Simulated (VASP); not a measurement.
# TiAgHg2 (P4/mmm) in VASP: notebook, part 2 of 2

VASP 6.6.1. The steps go on from the part before.

### Step 3. Single point, PBEsol (16.43 Å³/atom)

This run uses another cell than the first one, of 16.43 Å³/atom.

INCAR reads:

```
SYSTEM = TiAgHg2
PREC = Accurate
ENCUT = 520
EDIFF = 1E-6
ISMEAR = -1
SIGMA = 0.03
LREAL = .FALSE.
LASPH = .TRUE.
NELM = 80
ALGO = Normal
ISIF = 2
LWAVE = .FALSE.
LCHARG = .FALSE.
GGA = PS
NBANDS = 32
```

KPOINTS reads:

```
Automatic mesh
0
G
  8 8 8
  0 0 0
```

POSCAR reads:

```
TiAgHg2
1.0
    4.0652823512      0.0000000000      0.0000000000
    0.0000000000      4.0652823512      0.0000000000
    0.0000000000      0.0000000000      3.9771196014
Ti Ag Hg
1 1 2
Direct
    0.5000000000      0.5000000000      0.0000000000
    0.0000000000      0.0000000000      0.0000000000
    0.0000000000      0.5000000000      0.5000000000
    0.5000000000      0.0000000000      0.5000000000
```

Potentials or basis: VASP PAW PBE potentials, release 64 (Ti_sv, Ag, Hg).

Started as:

```console
cat potpaw_PBE.64/Ti_sv/POTCAR potpaw_PBE.64/Ag/POTCAR potpaw_PBE.64/Hg/POTCAR > POTCAR
mpirun -np 1 vasp_std > vasp.out
```

OUTCAR:

```text
SYSTEM = TiAgHg2
   PREC = Accurate
   ENCUT = 520
   EDIFF = 1E-6
   ISMEAR = -1
   LREAL = .FALSE.
   LASPH = .TRUE.
   NELM = 80
   ISIF = 2
   GGA = PS

 ion  position               nearest neighbor table
   1  0.500  0.500  0.000-   3 2.84   4 2.84   3 2.84   4 2.84   4 2.84   4 2.84   3 2.84   3 2.84
                             2 2.87   2 2.87   2 2.87   2 2.87
   2  0.000  0.000  0.000-   3 2.84   4 2.84   3 2.84   4 2.84   3 2.84   3 2.84   4 2.84   4 2.84
                             1 2.87   1 2.87   1 2.87   1 2.87
   3  0.000  0.500  0.500-   1 2.84   2 2.84   1 2.84   2 2.84   2 2.84   2 2.84   1 2.84   1 2.84
                             4 2.87   4 2.87   4 2.87   4 2.87
   4  0.500  0.000  0.500-   1 2.84   2 2.84   1 2.84   2 2.84   1 2.84   1 2.84   2 2.84   2 2.84
                             3 2.87   3 2.87   3 2.87   3 2.87

  LATTYP: Found a simple tetragonal cell.
 ALAT       =     4.0652823512
 C/A-ratio  =     0.9783132530

  Lattice vectors:

 A1 = (   4.0652823512,   0.0000000000,   0.0000000000)
 A2 = (   0.0000000000,   4.0652823512,   0.0000000000)
 A3 = (   0.0000000000,   0.0000000000,   3.9771196014)

Analysis of symmetry for initial positions (statically):
=====================================================================
 Subroutine PRICEL returns:
 Original cell was already a primitive cell.

 Routine SETGRP: Setting up the symmetry group for a
 simple tetragonal supercell.

 Subroutine GETGRP returns: Found 16 space group operations
 (whereof 16 operations were pure point group operations)
 out of a pool of 16 trial point group operations.

The static configuration has the point symmetry D_4h.

Analysis of symmetry for dynamics (positions and initial velocities):
=====================================================================
 Subroutine PRICEL returns:
 Original cell was already a primitive cell.

 Routine SETGRP: Setting up the symmetry group for a
 simple tetragonal supercell.

 Subroutine GETGRP returns: Found 16 space group operations
 (whereof 16 operations were pure point group operations)
 out of a pool of 16 trial point group operations.

The dynamic configuration has the point symmetry D_4h.

 Subroutine INISYM returns: Found 16 space group operations
 (whereof 16 operations are pure point group operations),
 and found     1 'primitive' translations

----------------------------------------------------------------------------------------

                                     Primitive cell

  volume of cell :      65.7279

  direct lattice vectors                    reciprocal lattice vectors
     4.065282351  0.000000000  0.000000000     0.245985374  0.000000000  0.000000000
     0.000000000  4.065282351  0.000000000     0.000000000  0.245985374  0.000000000
     0.000000000  0.000000000  3.977119601     0.000000000  0.000000000  0.251438252

  length of vectors
     4.065282351  4.065282351  3.977119601     0.245985374  0.245985374  0.251438252

  position of ions in fractional coordinates (direct lattice)
     0.500000000  0.500000000  0.000000000
     0.000000000  0.000000000  0.000000000
     0.000000000  0.500000000  0.500000000
     0.500000000  0.000000000  0.500000000

  ion indices of the primitive-cell ions
   primitive index   ion index
                 1           1
                 2           2
                 3           3
                 4           4
[... 26 lines left out ...]

 Following reciprocal coordinates:
            Coordinates               Weight
  0.000000  0.000000  0.000000      1.000000
  0.125000  0.000000  0.000000      4.000000
  0.250000  0.000000  0.000000      4.000000
  0.375000  0.000000  0.000000      4.000000
  0.500000  0.000000  0.000000      2.000000
  0.125000  0.125000  0.000000      4.000000
[... 16 lines left out ...]
  0.375000  0.125000  0.125000     16.000000
  0.500000  0.125000  0.125000      8.000000
 [... further k-points ...]
   k-points           NKPTS =     75   k-points in BZ     NKDIM =     75   number of bands    NBANDS=     32
   number of dos      NEDOS =    301   number of ions     NIONS =      4
   total plane-waves  NPLWV =  27000
   dimension x,y,z NGX =    30 NGY =   30 NGZ =   30
   dimension x,y,z NGXF=    60 NGYF=   60 NGZF=   60
   ions per type =               1   1   2
   NGX,Y,Z   is equivalent  to a cutoff of  12.27, 12.27, 12.54 a.u.
   NGXF,Y,Z  is equivalent  to a cutoff of  24.54, 24.54, 25.08 a.u.
 SYSTEM =  TiAgHg2
   PREC   = accura    normal or accurate (medium, high low for compatibility)
   ISTART =      0    job   : 0-new  1-cont  2-samecut
   ICHARG =      2    charge: 1-file 2-atom 10-const
   ISPIN  =      1    spin polarized calculation?
   LNONCOLLINEAR =      F non collinear calculations
   LSORBIT =      F    spin-orbit coupling
   LASPH  =      T    aspherical Exc in radial PAW
   ENCUT  =  520.0 eV  38.22 Ry    6.18 a.u.   7.56  7.56  7.39*2*pi/ulx,y,z
   NELM   =     80;   NELMIN=  2; NELMDL= -5     # of ELM steps
   EDIFF  = 0.1E-05   stopping-criterion for ELM
   LREAL  =      F    real-space projection
   EDIFFG = 0.1E-04   stopping-criterion for IOM
   NSW    =      0    number of steps for IOM
   IBRION =     -1    ionic relax: 0-MD 1-quasi-New 2-CG
   NFREE  =      0    steps in history (QN), initial steepest desc. (CG)
   ISIF   =      2    stress and relaxation
   ISYM   =      2    0-nonsym 1-usesym 2-fastsym
   POTIM  = 0.5000    time-step for ionic-motion
   TEBEG  =    0.0;   TEEND  =   0.0 temperature during run
   PSTRESS=    0.0 pullay stress
   NELECT =      47.0000    total number of electrons
   NUPDOWN=      -1.0000    fix difference up-down
   EMIN   =  10.00;   EMAX   =-10.00  energy-range for DOS
   EFERMI =   0.00;   METHOD = LEGACY
   ISMEAR =    -1;   SIGMA  =   0.03  broadening in eV -4-tet -1-fermi 0-gaus
   EFERMI_NEDOS =   21; number of points for ismear=-14 and -15
   IALGO  =     38    algorithm
   IMIX   =      4    mixing-type and parameters
     AMIX     =   0.40;   BMIX     =  1.00
     AMIX_MAG =   1.60;   BMIX_MAG =  1.00
  volume/ion in A,a.u.               =      16.43       110.89
  Fermi-wavevector in a.u.,A,eV,Ry     =   1.463943  2.766451 29.159031  2.143128
  Thomas-Fermi vector in A             =   2.579978
   LORBIT       =      0    0 simple, 1 ext, 2 COOP (PROOUT), +10 PAW based schemes
   GGA     = PS    functional components
   LHFCALC =     F    Hartree Fock is set to
   AEXX    =    0.0000 exact exchange contribution
   IVDW    =     0    specifies the selected vdW correction
   LEPSILON=     F    determine dielectric tensor
   LRPA    =     F    only Hartree local field effects (RPA)
 non-spin polarized calculation
  energy-cutoff  :      520.00
  volume of cell :       65.73
 maximum number of plane-waves:      1793
   NGX = 15   NGY = 15   NGZ = 15

 number of electron      46.9999994 magnetization

 Free energy of the ion-electron system (eV)
  ---------------------------------------------------
  ext. energy  EPLUGINS =         0.00000000
  ---------------------------------------------------
  free energy    TOTEN  =       -12.16813833 eV

  energy without entropy =      -12.15420813  energy(sigma->0) =      -12.16117323

 E-fermi :   7.4964     XC(G=0): -12.7094

 val. band max:        7.4949247270   @ k =   0.3750   0.0000   0.1250
 cond. band min:       7.4974822429   @ k =   0.5000   0.2500   0.0000
 fundamental gap:      0.0025575159
 Fermi energy:         7.4963625948

 k-point     1 :       0.0000    0.0000    0.0000
  band No.  band energies     occupation
      1     -49.4332      2.00000
      2     -25.8342      2.00000
      3     -25.8342      2.00000
      4     -25.7767      2.00000
      5      -2.9819      2.00000
      6      -1.8100      2.00000
[... 829 lines left out ...]
     31      15.2402      0.00000
     32      16.2686      0.00000

 [... further k-points ...]

------------------------ aborting loop because EDIFF is reached ----------------------------------------

  FORCE on cell =-STRESS in cart. coord.  units (eV):
  Direction    XX          YY          ZZ          XY          YZ          ZX
  --------------------------------------------------------------------------------------
  -------------------------------------------------------------------------------------
  Total        8.0988359      8.0988359      7.1522802      0.0000000      0.0000000      0.0000000
  in kB      197.4163431    197.4163431    174.3432035      0.0000000      0.0000000      0.0000000
  external PRESSURE =     189.7252966 kB  Pullay stress =       0.0000000 kB

 VOLUME and BASIS-vectors are now :
 -----------------------------------------------------------------------------
  energy-cutoff  :      520.00
  volume of cell :       65.73
      direct lattice vectors                 reciprocal lattice vectors
     4.065282351  0.000000000  0.000000000     0.245985374  0.000000000  0.000000000
     0.000000000  4.065282351  0.000000000     0.000000000  0.245985374  0.000000000
     0.000000000  0.000000000  3.977119601     0.000000000  0.000000000  0.251438252

 POSITION                                       TOTAL-FORCE (eV/Angst)
 -----------------------------------------------------------------------------------
      2.03264      2.03264      0.00000         0.000000      0.000000      0.000000
      0.00000      0.00000      0.00000         0.000000      0.000000      0.000000
      0.00000      2.03264      1.98856         0.000000      0.000000      0.000000
      2.03264      0.00000      1.98856         0.000000      0.000000      0.000000
 -----------------------------------------------------------------------------------
    total drift:                                0.000000      0.000000     -0.000000

  FREE ENERGIE OF THE ION-ELECTRON SYSTEM (eV)
  ---------------------------------------------------
  free  energy   TOTEN  =       -12.1681383327 eV

  energy  without entropy=      -12.1542081268  energy(sigma->0) =      -12.16117323
```

Run time: 100 s. Hardware: 1 thread of Intel Xeon Platinum 8259CL at 2.50GHz (Skylake/Cascade Lake), shared host; peak memory 0.29 GiB.

What came out:

```yaml
Free_energy: -12.1681 eV
Pressure: 19.0 GPa
Band_gap_on_the_k_mesh: zero (an odd number of electrons rules out a gap without spin polarisation)
```

Caveat: the cell stands under pressure; the PAW data sets were made with another functional, which shifts forces and pressure a little; spin-orbit coupling is left out, which moves the levels of the heavy elements.

### Step 4. Single point, PBEsol (17.13 Å³/atom)

This run uses another cell than the first one, of 17.13 Å³/atom.

INCAR reads:

```
PREC = Accurate
ENCUT = 520
EDIFF = 1E-7
ISMEAR = -1
SIGMA = 0.03
LREAL = F
LASPH = T
NELM = 100
ALGO = Normal
ISIF = 2
LWAVE = F
LCHARG = F
GGA = PS
NBANDS = 32
```

KPOINTS reads:

```
regular mesh
0
Gamma
  8 8 8
```

POSCAR reads:

```
TiAgHg2
1.0
    4.1221468118      0.0000000000      0.0000000000
    0.0000000000      4.1221468118      0.0000000000
    0.0000000000      0.0000000000      4.0327508568
Ti Ag Hg
1 1 2
Direct
    0.5000000000      0.5000000000      0.0000000000
    0.0000000000      0.0000000000      0.0000000000
    0.0000000000      0.5000000000      0.5000000000
    0.5000000000      0.0000000000      0.5000000000
```

Potentials or basis: VASP PAW PBE potentials, release 64 (Ti_sv, Ag, Hg).

Started as:

```console
cat potpaw_PBE.64/Ti_sv/POTCAR potpaw_PBE.64/Ag/POTCAR potpaw_PBE.64/Hg/POTCAR > POTCAR
mpirun -np 1 vasp_std > vasp.out
```

OUTCAR:

```text
PREC = Accurate
   ENCUT = 520
   EDIFF = 1E-7
   ISMEAR = -1
   LREAL = F
   LASPH = T
   NELM = 100
   ISIF = 2
   GGA = PS

 ion  position               nearest neighbor table
   1  0.500  0.500  0.000-   3 2.88   4 2.88   3 2.88   4 2.88   4 2.88   4 2.88   3 2.88   3 2.88
                             2 2.91   2 2.91   2 2.91   2 2.91
   2  0.000  0.000  0.000-   3 2.88   4 2.88   3 2.88   4 2.88   3 2.88   3 2.88   4 2.88   4 2.88
                             1 2.91   1 2.91   1 2.91   1 2.91
   3  0.000  0.500  0.500-   1 2.88   2 2.88   1 2.88   2 2.88   2 2.88   2 2.88   1 2.88   1 2.88
                             4 2.91   4 2.91   4 2.91   4 2.91
   4  0.500  0.000  0.500-   1 2.88   2 2.88   1 2.88   2 2.88   1 2.88   1 2.88   2 2.88   2 2.88
                             3 2.91   3 2.91   3 2.91   3 2.91

  LATTYP: Found a simple tetragonal cell.
 ALAT       =     4.1221468118
 C/A-ratio  =     0.9783132530

  Lattice vectors:

 A1 = (   4.1221468118,   0.0000000000,   0.0000000000)
 A2 = (   0.0000000000,   4.1221468118,   0.0000000000)
 A3 = (   0.0000000000,   0.0000000000,   4.0327508568)

Analysis of symmetry for initial positions (statically):
=====================================================================
 Subroutine PRICEL returns:
 Original cell was already a primitive cell.

 Routine SETGRP: Setting up the symmetry group for a
 simple tetragonal supercell.

 Subroutine GETGRP returns: Found 16 space group operations
 (whereof 16 operations were pure point group operations)
 out of a pool of 16 trial point group operations.

The static configuration has the point symmetry D_4h.

Analysis of symmetry for dynamics (positions and initial velocities):
=====================================================================
 Subroutine PRICEL returns:
 Original cell was already a primitive cell.

[... 127 lines left out ...]
   EFERMI_NEDOS =   21; number of points for ismear=-14 and -15
   IALGO  =     38    algorithm
   IMIX   =      4    mixing-type and parameters
     AMIX     =   0.40;   BMIX     =  1.00
     AMIX_MAG =   1.60;   BMIX_MAG =  1.00
  volume/ion in A,a.u.               =      17.13       115.61
  Fermi-wavevector in a.u.,A,eV,Ry     =   1.443748  2.728288 28.360090  2.084408
  Thomas-Fermi vector in A             =   2.562121
   LORBIT       =      0    0 simple, 1 ext, 2 COOP (PROOUT), +10 PAW based schemes
   GGA     = PS    functional components
   LHFCALC =     F    Hartree Fock is set to
   AEXX    =    0.0000 exact exchange contribution
   IVDW    =     0    specifies the selected vdW correction
   LEPSILON=     F    determine dielectric tensor
   LRPA    =     F    only Hartree local field effects (RPA)
 non-spin polarized calculation
  energy-cutoff  :      520.00
  volume of cell :       68.52
 maximum number of plane-waves:      1864
 NGX is ok and might be reduce to    32
   NGX = 15   NGY = 15   NGZ = 15

 number of electron      47.0000005 magnetization

 Free energy of the ion-electron system (eV)
  ---------------------------------------------------
  ext. energy  EPLUGINS =         0.00000000
  ---------------------------------------------------
  free energy    TOTEN  =       -12.43186262 eV

  energy without entropy =      -12.41770038  energy(sigma->0) =      -12.42478150

 E-fermi :   6.9892     XC(G=0): -12.4716

 val. band max:        6.9812230757   @ k =   0.3750   0.3750   0.2500
 cond. band min:       6.9991269776   @ k =   0.5000   0.2500   0.0000
 fundamental gap:      0.0179039020
 Fermi energy:         6.9892166372

 k-point     1 :       0.0000    0.0000    0.0000
  band No.  band energies     occupation
      1     -50.0215      2.00000
      2     -26.4102      2.00000
      3     -26.4102      2.00000
      4     -26.3539      2.00000
      5      -3.1233      2.00000
      6      -2.0140      2.00000
[... 829 lines left out ...]
     31      14.4612      0.00000
     32      15.3979      0.00000

 [... further k-points ...]

------------------------ aborting loop because EDIFF is reached ----------------------------------------

  FORCE on cell =-STRESS in cart. coord.  units (eV):
  Direction    XX          YY          ZZ          XY          YZ          ZX
  --------------------------------------------------------------------------------------
  -------------------------------------------------------------------------------------
  Total        5.1267165      5.1267165      4.2542580      0.0000000     -0.0000000      0.0000000
  in kB      119.8675373    119.8675373     99.4686233      0.0000000     -0.0000000      0.0000000
  external PRESSURE =     113.0678993 kB  Pullay stress =       0.0000000 kB

 VOLUME and BASIS-vectors are now :
 -----------------------------------------------------------------------------
  energy-cutoff  :      520.00
  volume of cell :       68.52
      direct lattice vectors                 reciprocal lattice vectors
     4.122146812  0.000000000  0.000000000     0.242592039  0.000000000  0.000000000
     0.000000000  4.122146812  0.000000000     0.000000000  0.242592039  0.000000000
     0.000000000  0.000000000  4.032750857     0.000000000  0.000000000  0.247969695

 POSITION                                       TOTAL-FORCE (eV/Angst)
 -----------------------------------------------------------------------------------
      2.06107      2.06107      0.00000         0.000000      0.000000      0.000000
      0.00000      0.00000      0.00000         0.000000      0.000000      0.000000
      0.00000      2.06107      2.01638         0.000000      0.000000      0.000000
      2.06107      0.00000      2.01638         0.000000      0.000000      0.000000
 -----------------------------------------------------------------------------------
    total drift:                                0.000000     -0.000000     -0.000000

  FREE ENERGIE OF THE ION-ELECTRON SYSTEM (eV)
  ---------------------------------------------------
  free  energy   TOTEN  =       -12.4318626234 eV

  energy  without entropy=      -12.4177003759  energy(sigma->0) =      -12.42478150
```

OSZICAR:

```text
N       E                     dE             d eps       ncg     rms          rms(c)
DAV:   1     0.481825460693E+03    0.48183E+03   -0.23429E+04  4808   0.160E+03
DAV:   2     0.140508806652E+02   -0.46777E+03   -0.44542E+03  4968   0.454E+02
DAV:   3    -0.132126080427E+02   -0.27263E+02   -0.26710E+02  7000   0.110E+02
DAV:   4    -0.143167817816E+02   -0.11042E+01   -0.11005E+01  5720   0.160E+01
DAV:   5    -0.143384025998E+02   -0.21621E-01   -0.21620E-01  5640   0.249E+00    0.167E+01
DAV:   6    -0.129193156478E+02    0.14191E+01   -0.57752E+00  5112   0.214E+01    0.790E+00
DAV:   7    -0.126343352437E+02    0.28498E+00   -0.19451E+00  5136   0.148E+01    0.829E+00
DAV:   8    -0.124395006663E+02    0.19483E+00   -0.31741E-01  5000   0.586E+00    0.329E+00
DAV:   9    -0.124321222910E+02    0.73784E-02   -0.39114E-02  6192   0.159E+00    0.312E-01
DAV:  10    -0.124318007531E+02    0.32154E-03   -0.23083E-03  5160   0.428E-01    0.147E-01
DAV:  11    -0.124318726126E+02   -0.71859E-04   -0.23814E-04  5512   0.116E-01    0.332E-02
DAV:  12    -0.124318620371E+02    0.10575E-04   -0.32194E-05  5544   0.565E-02    0.922E-03
DAV:  13    -0.124318623904E+02   -0.35327E-06   -0.28403E-06  5432   0.152E-02    0.347E-03
DAV:  14    -0.124318625935E+02   -0.20315E-06   -0.32772E-07  5320   0.576E-03    0.977E-04
DAV:  15    -0.124318626234E+02   -0.29839E-07   -0.23142E-08  2912   0.124E-03
   1 F= -.12431863E+02 E0= -.12424781E+02  d E =-.141622E-01
```

Wall time 96 s (1 thread of Intel Xeon Platinum 8259CL at 2.50GHz (Skylake/Cascade Lake), shared host); peak memory 0.3 GiB.

What came out:

```yaml
Free_energy: -12.4319 eV
Pressure: 11.3 GPa
Band_gap_on_the_k_mesh: zero (an odd number of electrons rules out a gap without spin polarisation)
```

Stress tensor (GPa, compression positive):
```
11.99  0.00  0.00
 0.00 11.99  0.00
 0.00  0.00  9.95
```

Caveat: the cell stands under pressure; the PAW data sets were made with another functional, which shifts forces and pressure a little; spin-orbit coupling is left out, which moves the levels of the heavy elements.

### Step 5. Overview

| cell | gap on the mesh (eV) | pressure (GPa) |
| --- | --- | --- |
| a = 4.231, b = 4.231, c = 4.140 Å, 4 atoms | none | 0.5 |
| a = 4.065, b = 4.065, c = 3.977 Å, 4 atoms | none | 19.0 |
| a = 4.122, b = 4.122, c = 4.033 Å, 4 atoms | none | 11.3 |

Alike in all rows: task single point; level PBEsol; potentials or basis VASP PAW PBE potentials, release 64 (Ti_sv, Ag, Hg); no spin polarisation; k mesh 8 × 8 × 8; cutoff (eV) 520; smearing fermi-dirac 0.03 eV.

Caveats: the PAW data sets were made with another functional, which shifts forces and pressure a little; spin-orbit coupling is left out, which moves the levels of the heavy elements; the cell stands under pressure (at least some runs).

Total energies depend on the potentials used, so only differences within one code and one set of settings carry meaning.
